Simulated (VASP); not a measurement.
# ZrGe2S in VASP: further runs

Aim: see how the results for ZrGe2S move with the level of theory and the settings. Levels: PBE+TS, PBE+TS-HI, PBE+MBD. Tasks: relaxation of the atoms.

Program: VASP 6.6.1. These are calculated values, not measurements. Logs are shortened: lines on timing, memory, paths and dates and some standing lists are left out, and cuts for length are marked.

## Step 1: The slab as given

The cell holds a slab with vacuum, 8 atoms: a = 3.626 Å, b = 3.626 Å, c = 23.019 Å, α = 90.00°, β = 90.00°, γ = 90.00°.

## Step 2: Relaxation of the atoms, PBE+TS

INCAR

```
SYSTEM = ZrGe2S
PREC = Accurate
ENCUT = 520
EDIFF = 1E-7
ISMEAR = -1
SIGMA = 0.05
LREAL = .FALSE.
LASPH = .TRUE.
NELM = 100
ALGO = Normal
ISIF = 2
LWAVE = .FALSE.
LCHARG = .FALSE.
LDIPOL = .TRUE.
IDIPOL = 3
DIPOL = 0.5 0.5 0.500
GGA = PE
IVDW = 2
IBRION = 2
NSW = 40
EDIFFG = -0.01
```

KPOINTS

```
Automatic mesh
0
G
  5 5 1
  0 0 0
```

POSCAR

```
ZrGe2S
1.0
    3.6260000000      0.0000000000      0.0000000000
    0.0000000000      3.6260000000      0.0000000000
    0.0000000000      0.0000000000     23.0190000000
Ge Zr S
4 2 2
Selective dynamics
Direct
    0.0000000000      0.0000000000      0.3258178027  F F F
    0.5000000000      0.5000000000      0.3258178027  F F F
    0.0000000000      0.0000000000      0.6741821973  T T T
    0.5000000000      0.5000000000      0.6741821973  T T T
    0.0000000000      0.5000000000      0.4219663756  F F F
    0.5000000000      0.0000000000      0.5780336244  T T T
    0.5000000000      0.0000000000      0.4574995439  F F F
    0.0000000000      0.5000000000      0.5425004561  T T T
```

Potentials or basis: VASP PAW PBE potentials, release 64 (Ge_d, Zr_sv, S).

Started as:

```console
$ cat potpaw_PBE.64/Ge_d/POTCAR potpaw_PBE.64/Zr_sv/POTCAR potpaw_PBE.64/S/POTCAR > POTCAR
$ mpirun -np 1 vasp_std > vasp.out
```

OUTCAR:

```text
SYSTEM = ZrGe2S
   PREC = Accurate
   ENCUT = 520
   EDIFF = 1E-7
   ISMEAR = -1
   LREAL = .FALSE.
   LASPH = .TRUE.
   NELM = 100
   ISIF = 2
   GGA = PE
   IVDW = 2
   IBRION = 2
   NSW = 40
   EDIFFG = -0.01
  IVDW =   2

 ion  position               nearest neighbor table
   1  0.000  0.000  0.326-   2 2.56   2 2.56   2 2.56   2 2.56   5 2.86   5 2.86
   2  0.500  0.500  0.326-   1 2.56   1 2.56   1 2.56   1 2.56   5 2.86   5 2.86
   3  0.000  0.000  0.674-   4 2.56   4 2.56   4 2.56   4 2.56   6 2.86   6 2.86
   4  0.500  0.500  0.674-   3 2.56   3 2.56   3 2.56   3 2.56   6 2.86   6 2.86
   5  0.000  0.500  0.422-   7 2.69   7 2.69   7 2.69   7 2.69   8 2.77   1 2.86   2 2.86   2 2.86
                             1 2.86
   6  0.500  0.000  0.578-   8 2.69   8 2.69   8 2.69   8 2.69   7 2.77   3 2.86   3 2.86   4 2.86
                             4 2.86
   7  0.500  0.000  0.457-   5 2.69   5 2.69   5 2.69   5 2.69   6 2.77
   8  0.000  0.500  0.543-   6 2.69   6 2.69   6 2.69   6 2.69   5 2.77

  LATTYP: Found a simple tetragonal cell.
 ALAT       =     3.6260000000
 C/A-ratio  =     6.3483177055

  Lattice vectors:

 A1 = (   3.6260000000,   0.0000000000,   0.0000000000)
 A2 = (   0.0000000000,   3.6260000000,   0.0000000000)
 A3 = (   0.0000000000,   0.0000000000,  23.0190000000)

Analysis of symmetry for initial positions (statically):
=====================================================================
 Subroutine PRICEL returns:
 Original cell was already a primitive cell.

 Routine SETGRP: Setting up the symmetry group for a
 simple tetragonal supercell.

 Subroutine GETGRP returns: Found 16 space group operations
 (whereof  8 operations were pure point group operations)
 out of a pool of 16 trial point group operations.

The static configuration has the point symmetry D_2d.
 The point group associated with its full space group is D_4h.

Analysis of symmetry for dynamics (positions and initial velocities):
=====================================================================
 Subroutine PRICEL returns:
 Original cell was already a primitive cell.

 Routine SETGRP: Setting up the symmetry group for a
 simple tetragonal supercell.

 Subroutine GETGRP returns: Found 16 space group operations
 (whereof  8 operations were pure point group operations)
 out of a pool of 16 trial point group operations.

The dynamic configuration has the point symmetry D_2d.
 The point group associated with its full space group is D_4h.

Analysis of constrained symmetry for selective dynamics:
=====================================================================
 Subroutine PRICEL returns:
 Original cell was already a primitive cell.

 Routine SETGRP: Setting up the symmetry group for a
 simple tetragonal supercell.

 Subroutine GETGRP returns: Found  8 space group operations
 (whereof  4 operations were pure point group operations)
 out of a pool of 16 trial point group operations.

The constrained configuration has the point symmetry C_2v.
 The point group associated with its full space group is C_4v.

 Subroutine INISYM returns: Found  8 space group operations
 (whereof  4 operations are pure point group operations),
 and found     1 'primitive' translations

----------------------------------------------------------------------------------------

                                     Primitive cell

  volume of cell :     302.6510

  direct lattice vectors                    reciprocal lattice vectors
     3.626000000  0.000000000  0.000000000     0.275785990  0.000000000  0.000000000
     0.000000000  3.626000000  0.000000000     0.000000000  0.275785990  0.000000000
     0.000000000  0.000000000 23.019000000     0.000000000  0.000000000  0.043442374

  length of vectors
     3.626000000  3.626000000 23.019000000     0.275785990  0.275785990  0.043442374

  position of ions in fractional coordinates (direct lattice)
     0.000000000  0.000000000  0.325817803
     0.500000000  0.500000000  0.325817803
     0.000000000  0.000000000  0.674182197
     0.500000000  0.500000000  0.674182197
     0.000000000  0.500000000  0.421966376
     0.500000000  0.000000000  0.578033624
     0.500000000  0.000000000  0.457499544
     0.000000000  0.500000000  0.542500456

  ion indices of the primitive-cell ions
   primitive index   ion index
                 1           1
                 2           2
                 3           3
                 4           4
                 5           5
                 6           6
                 7           7
                 8           8

----------------------------------------------------------------------------------------

 KPOINTS: Automatic mesh

Automatic generation of k-mesh.
 Grid dimensions read from file:
 generate k-points for:    5    5    1

 Generating k-lattice:

  Cartesian coordinates                     Fractional coordinates (reciprocal lattice)
     0.055157198  0.000000000  0.000000000     0.200000000  0.000000000  0.000000000
     0.000000000  0.055157198  0.000000000     0.000000000  0.200000000  0.000000000
     0.000000000  0.000000000  0.043442374     0.000000000  0.000000000  1.000000000

  Length of vectors
     0.055157198  0.055157198  0.043442374

  Shift w.r.t. Gamma in fractional coordinates (k-lattice)
     0.000000000  0.000000000  0.000000000

 Subroutine IBZKPT returns following result:
 ===========================================

 Found      6 irreducible k-points:

 Following reciprocal coordinates:
            Coordinates               Weight
  0.000000  0.000000  0.000000      1.000000
  0.200000  0.000000  0.000000      4.000000
  0.400000  0.000000  0.000000      4.000000
  0.200000  0.200000  0.000000      4.000000
  0.400000  0.200000  0.000000      8.000000
  0.400000  0.400000  0.000000      4.000000
   k-points           NKPTS =      6   k-points in BZ     NKDIM =      6   number of bands    NBANDS=     55
   number of dos      NEDOS =    301   number of ions     NIONS =      8
   total plane-waves  NPLWV = 141120
   dimension x,y,z NGX =    28 NGY =   28 NGZ =  180
   dimension x,y,z NGXF=    56 NGYF=   56 NGZF=  360
   ions per type =               4   2   2
   NGX,Y,Z   is equivalent  to a cutoff of  12.84, 12.84, 13.00 a.u.
   NGXF,Y,Z  is equivalent  to a cutoff of  25.68, 25.68, 26.00 a.u.
 SYSTEM =  ZrGe2S
   PREC   = accura    normal or accurate (medium, high low for compatibility)
   ISTART =      0    job   : 0-new  1-cont  2-samecut
   ICHARG =      2    charge: 1-file 2-atom 10-const
   ISPIN  =      1    spin polarized calculation?
   LNONCOLLINEAR =      F non collinear calculations
   LSORBIT =      F    spin-orbit coupling
   LASPH  =      T    aspherical Exc in radial PAW
   ENCUT  =  520.0 eV  38.22 Ry    6.18 a.u.   6.74  6.74 42.80*2*pi/ulx,y,z
   NELM   =    100;   NELMIN=  2; NELMDL= -5     # of ELM steps
   EDIFF  = 0.1E-06   stopping-criterion for ELM
   LREAL  =      F    real-space projection
   EDIFFG = -.1E-01   stopping-criterion for IOM
   NSW    =     40    number of steps for IOM
   IBRION =      2    ionic relax: 0-MD 1-quasi-New 2-CG
   NFREE  =      1    steps in history (QN), initial steepest desc. (CG)
   ISIF   =      2    stress and relaxation
   ISYM   =      2    0-nonsym 1-usesym 2-fastsym
   POTIM  = 0.5000    time-step for ionic-motion
   TEBEG  =    0.0;   TEEND  =   0.0 temperature during run
   PSTRESS=    0.0 pullay stress
   NELECT =      92.0000    total number of electrons
   NUPDOWN=      -1.0000    fix difference up-down
   EMIN   =  10.00;   EMAX   =-10.00  energy-range for DOS
   EFERMI =   0.00;   METHOD = LEGACY
   ISMEAR =    -1;   SIGMA  =   0.05  broadening in eV -4-tet -1-fermi 0-gaus
   EFERMI_NEDOS =   21; number of points for ismear=-14 and -15
   IALGO  =     38    algorithm
   IMIX   =      4    mixing-type and parameters
     AMIX     =   0.40;   BMIX     =  1.00
     AMIX_MAG =   1.60;   BMIX_MAG =  1.00
  volume/ion in A,a.u.               =      37.83       255.30
  Fermi-wavevector in a.u.,A,eV,Ry     =   1.100754  2.080123 16.485613  1.211658
  Thomas-Fermi vector in A             =   2.237170
   LORBIT       =      0    0 simple, 1 ext, 2 COOP (PROOUT), +10 PAW based schemes
   GGA     = PE    functional components
   LHFCALC =     F    Hartree Fock is set to
   AEXX    =    0.0000 exact exchange contribution
   IVDW    =     2    specifies the selected vdW correction
   LEPSILON=     F    determine dielectric tensor
   LRPA    =     F    only Hartree local field effects (RPA)
 conjugate gradient relaxation of ions
 non-spin polarized calculation
  energy-cutoff  :      520.00
  volume of cell :      302.65
 maximum number of plane-waves:      8181
 NGX is ok and might be reduce to    28
   NGX = 13   NGY = 13   NGZ = 85

--------------------------------------- Ionic step        1  -------------------------------------------

 number of electron      92.0000064 magnetization

 Free energy of the ion-electron system (eV)
  ---------------------------------------------------
  ext. energy  EPLUGINS =         0.00000000
  ---------------------------------------------------
  free energy    TOTEN  =       -47.71999249 eV

  energy without entropy =      -47.66806018  energy(sigma->0) =      -47.69402634

------------------------ aborting loop because EDIFF is reached ----------------------------------------

  Tkatchenko/Scheffler method for vdW energy calculation

  Number of pair interactions contributing to vdW energy:   62114
[... 129 lines left out ...]
  FREE ENERGIE OF THE ION-ELECTRON SYSTEM (eV)
  ---------------------------------------------------
  free  energy   TOTEN  =       -50.5427413330 eV

  energy  without entropy=      -50.5000626160  energy(sigma->0) =      -50.52140197

[... ionic steps 4 to 12 ...]

--------------------------------------- Ionic step       13  -------------------------------------------

 number of electron      92.0000061 magnetization

------------------------ aborting loop because EDIFF is reached ----------------------------------------

 vacuum level on the upper side and lower side of the slab       (xc-potential included)        -0.032         0.024

  Tkatchenko/Scheffler method for vdW energy calculation

  Number of pair interactions contributing to vdW energy:   62098

  Edisp (eV):   -2.70160
[... 31 lines left out ...]
  FREE ENERGIE OF THE ION-ELECTRON SYSTEM (eV)
  ---------------------------------------------------
  free  energy   TOTEN  =       -50.5499910075 eV

  energy  without entropy=      -50.5068890615  energy(sigma->0) =      -50.52844003

 dipolmoment           0.000000      0.000000      0.015541 electrons x Angstroem

--------------------------------------- Ionic step       14  -------------------------------------------

 number of electron      92.0000059 magnetization

------------------------ aborting loop because EDIFF is reached ----------------------------------------
[... 43 lines left out ...]
--------------------------------------- Ionic step       15  -------------------------------------------

 number of electron      92.0000052 magnetization

 dipolmoment           0.000000      0.000000     -0.004350 electrons x Angstroem

 Free energy of the ion-electron system (eV)
  ---------------------------------------------------
  ext. energy  EPLUGINS =         0.00000000
  ---------------------------------------------------
  free energy    TOTEN  =       -47.85024304 eV

  energy without entropy =      -47.80717938  energy(sigma->0) =      -47.82871121

 E-fermi :   1.1734     XC(G=0):  -6.0531

 val. band max:        1.1566356547   @ k =   0.0000   0.0000   0.0000
 cond. band min:       1.2311050478   @ k =   0.4000   0.2000   0.0000
 fundamental gap:      0.0744693931
 Fermi energy:         1.1733636439

 k-point     1 :       0.0000    0.0000    0.0000
  band No.  band energies     occupation
      1     -48.0865      2.00000
      2     -47.9242      2.00000
      3     -26.1739      2.00000
      4     -26.0517      2.00000
      5     -26.0517      2.00000
      6     -26.0198      2.00000
[... 337 lines left out ...]
     54       4.9026      0.00000
     55       5.7861      0.00000

------------------------ aborting loop because EDIFF is reached ----------------------------------------

 vacuum level on the upper side and lower side of the slab       (xc-potential included)        -0.170        -0.105

  Hirshfeld charges:
            ion         q(e)
   ------------------------------
      1     Ge      -0.05110528
      2     Ge      -0.05110528
      3     Ge      -0.04437197
      4     Ge      -0.04437197
      5     Zr       0.30551849
      6     Zr       0.31741829
      7     S       -0.20954160
      8     S       -0.22244069
[... 37 lines left out ...]
  FREE ENERGIE OF THE ION-ELECTRON SYSTEM (eV)
  ---------------------------------------------------
  free  energy   TOTEN  =       -50.5502184879 eV

  energy  without entropy=      -50.5071548246  energy(sigma->0) =      -50.52868666

 reached required accuracy - stopping structural energy minimisation

 vacuum level on the upper side and lower side of the slab         6.235         6.290
```

Run time: 13 min. Hardware: 1 thread of Intel Xeon 6975P-C (Granite Rapids), shared host; peak memory 0.45 GiB.

Results:

```
Free energy                : -50.5502 eV
Energy gained by relaxing  : 13.0 meV/atom
Ionic steps                : 15
Band gap on the k mesh     : none (metal or under the smearing width)
Hirshfeld charges          : Ge -0.05, -0.04; Zr +0.31, +0.32; S -0.21, -0.22 e
Dispersion energy per atom : -0.337 eV
```

Step by step:
| step | energy change (eV) | largest force (eV/Å) | pressure (GPa) |
| --- | --- | --- | --- |
| 1 | 0.0000 | 1.2297 | 0.06 |
| 2 | -0.0704 | 1.1711 | -0.04 |
| 3 | -0.0962 | 1.1142 | -0.07 |
| 4 | -0.0963 | 1.1095 | -0.07 |
| 5 | -0.1007 | 1.0704 | -0.10 |
| 6 | -0.1025 | 1.0366 | -0.13 |
| 7 | -0.1020 | 0.9622 | -0.16 |
| 8 | -0.1030 | 1.0113 | -0.14 |
| 9 | -0.1030 | 1.0092 | -0.14 |
| 10 | -0.1032 | 1.0124 | -0.15 |
| 11 | -0.1034 | 1.0215 | -0.17 |
| 12 | -0.1033 | 1.0389 | -0.23 |
| 13 | -0.1035 | 1.0266 | -0.19 |
| 14 | -0.1035 | 1.0287 | -0.21 |
| 15 | -0.1037 | 1.0365 | -0.22 |

Final structure:
```xyz
8
Lattice="3.6260 0.0000 0.0000 0.0000 3.6260 0.0000 0.0000 0.0000 23.0190" Properties=species:S:1:pos:R:3 pbc="T T T"
Ge    0.0000    0.0000    7.5000
Ge    1.8130    1.8130    7.5000
Ge    0.0000    0.0000   15.5920
Ge    1.8130    1.8130   15.5920
Zr    0.0000    1.8130    9.7132
Zr    1.8130    0.0000   13.1988
S     1.8130    0.0000   10.5312
S     0.0000    1.8130   12.4553
```

Levels at points of the mesh, in eV from the Fermi level:
```csv
k point,band 44,band 45,band 46,band 47,band 48,band 49
"(0.00, 0.00, 0.00)",-1.45,-1.45,-1.19,-0.50,-0.02,1.45
```

Caveat: atom-pairwise D2, TS and ULG terms overbind metals.

## Step 3: Relaxation of the atoms, PBE+TS-HI

Edit INCAR of step 2 so:

```diff
@@ -17,3 +17,3 @@
 GGA = PE
-IVDW = 2
+IVDW = 21
 IBRION = 2
```

KPOINTS is that of step 2.

POSCAR is that of step 2.

Potentials or basis: VASP PAW PBE potentials, release 64 (Ge_d, Zr_sv, S).

Started as:

```console
$ cat potpaw_PBE.64/Ge_d/POTCAR potpaw_PBE.64/Zr_sv/POTCAR potpaw_PBE.64/S/POTCAR > POTCAR
$ mpirun -np 1 vasp_std > vasp.out
```

Wall time 21 min (1 thread of Intel Xeon 6975P-C (Granite Rapids), shared host); peak memory 0.44 GiB.

The run converged. Its results:

```
Free energy                : -50.2322 eV
Energy gained by relaxing  : 18.5 meV/atom
Ionic steps                : 15
Band gap on the k mesh     : none (metal or under the smearing width)
Hirshfeld charges          : Ge -0.05; Zr +0.31; S -0.21 e
Dispersion energy per atom : -0.300 eV
```

Step by step:
```csv
step,energy change (eV),largest force (eV/Å),pressure (GPa)
1,0.0000,1.4979,-0.38
2,-0.0983,1.4537,-0.45
3,-0.1337,1.4118,-0.45
4,-0.1374,1.3944,-0.43
5,-0.1373,1.3970,-0.43
6,-0.1430,1.3504,-0.44
7,-0.1452,1.3183,-0.44
8,-0.1463,1.2463,-0.44
9,-0.1464,1.2738,-0.44
10,-0.1468,1.2702,-0.42
11,-0.1476,1.2601,-0.37
12,-0.1480,1.2394,-0.26
13,-0.1480,1.2438,-0.28
14,-0.1479,1.2482,-0.28
15,-0.1480,1.2455,-0.28
```

Final structure:
```xyz
8
Lattice="3.6260 0.0000 0.0000 0.0000 3.6260 0.0000 0.0000 0.0000 23.0190" Properties=species:S:1:pos:R:3 pbc="T T T"
Ge    0.0000    0.0000    7.5000
Ge    1.8130    1.8130    7.5000
Ge    0.0000    0.0000   15.5265
Ge    1.8130    1.8130   15.5265
Zr    0.0000    1.8130    9.7132
Zr    1.8130    0.0000   13.1335
S     1.8130    0.0000   10.5312
S     0.0000    1.8130   12.4208
```

Levels at points of the mesh, in eV from the Fermi level:
```
           k point  band 44  band 45  band 46  band 47  band 48  band 49
(0.00, 0.00, 0.00)    -1.47    -1.47    -1.20    -0.54    -0.02     1.38
```

## Step 4: Relaxation of the atoms, PBE+MBD

Edit INCAR of step 3 so:

```diff
@@ -17,3 +17,3 @@
 GGA = PE
-IVDW = 21
+IVDW = 202
 IBRION = 2
```

KPOINTS is that of step 3.

POSCAR is that of step 3.

Started as:

```console
$ cat potpaw_PBE.64/Ge_d/POTCAR potpaw_PBE.64/Zr_sv/POTCAR potpaw_PBE.64/S/POTCAR > POTCAR
$ mpirun -np 1 vasp_std > vasp.out
```

Run time: 15 min. Hardware: 1 thread of Intel Xeon 6975P-C (Granite Rapids), shared host; peak memory 0.44 GiB.

Results (log left out):

```yaml
Free_energy: -51.6434 eV
Energy_gained_by_relaxing: 17.1 meV/atom
Ionic_steps: 15
Band_gap_on_the_k_mesh: none (metal or under the smearing width)
Hirshfeld_charges: Ge -0.05, -0.04; Zr +0.30, +0.32; S -0.21, -0.22 e
Dispersion_energy_per_atom: -0.477 eV
```

The path:
| step | energy change (eV) | largest force (eV/Å) | pressure (GPa) |
| --- | --- | --- | --- |
| 1 | 0.0000 | 1.3286 | -0.97 |
| 2 | -0.0797 | 1.3980 | -0.93 |
| 3 | -0.1221 | 1.4238 | -0.89 |
| 4 | -0.1258 | 1.4299 | -0.86 |
| 5 | -0.1258 | 1.4302 | -0.87 |
| 6 | -0.1303 | 1.4022 | -0.86 |
| 7 | -0.1328 | 1.3752 | -0.85 |
| 8 | -0.1338 | 1.3105 | -0.83 |
| 9 | -0.1341 | 1.3365 | -0.84 |
| 10 | -0.1349 | 1.3319 | -0.82 |
| 11 | -0.1359 | 1.3179 | -0.74 |
| 12 | -0.1365 | 1.3226 | -0.70 |
| 13 | -0.1366 | 1.3273 | -0.66 |
| 14 | -0.1367 | 1.3231 | -0.65 |
| 15 | -0.1366 | 1.3174 | -0.63 |

Final structure:
```
CELL_PARAMETERS angstrom
3.62600 0.00000 0.00000
0.00000 3.62600 0.00000
0.00000 0.00000 23.01900
ATOMIC_POSITIONS crystal
Ge 0.00000 0.00000 0.32582
Ge 0.50000 0.50000 0.32582
Ge 0.00000 0.00000 0.67370
Ge 0.50000 0.50000 0.67370
Zr 0.00000 0.50000 0.42197
Zr 0.50000 0.00000 0.56981
S 0.50000 0.00000 0.45750
S 0.00000 0.50000 0.54011
```

Levels at points of the mesh, in eV from the Fermi level:
```tsv
k point	band 42	band 43	band 44	band 45	band 46	band 47	band 48	band 49	band 50	band 51
(0.00, 0.00, 0.00)	-1.63	-1.63	-1.48	-1.48	-1.18	-0.56	-0.03	1.33	1.70	1.71
```

## Step 5: Overview

```tsv
level	gap on the mesh (eV)
PBE+TS	none
PBE+TS-HI	none
PBE+MBD	none
```

Alike in all rows: task relaxation of the atoms; potentials or basis VASP PAW PBE potentials, release 64 (Ge_d, Zr_sv, S); no spin polarisation; cell atoms relaxed; k mesh 5 × 5 × 1; cutoff (eV) 520; smearing fermi-dirac 0.05 eV.

Caveats: atom-pairwise D2, TS and ULG terms overbind metals (some runs).

Total energies depend on the potentials used, so only differences within one code and one set of settings carry meaning.
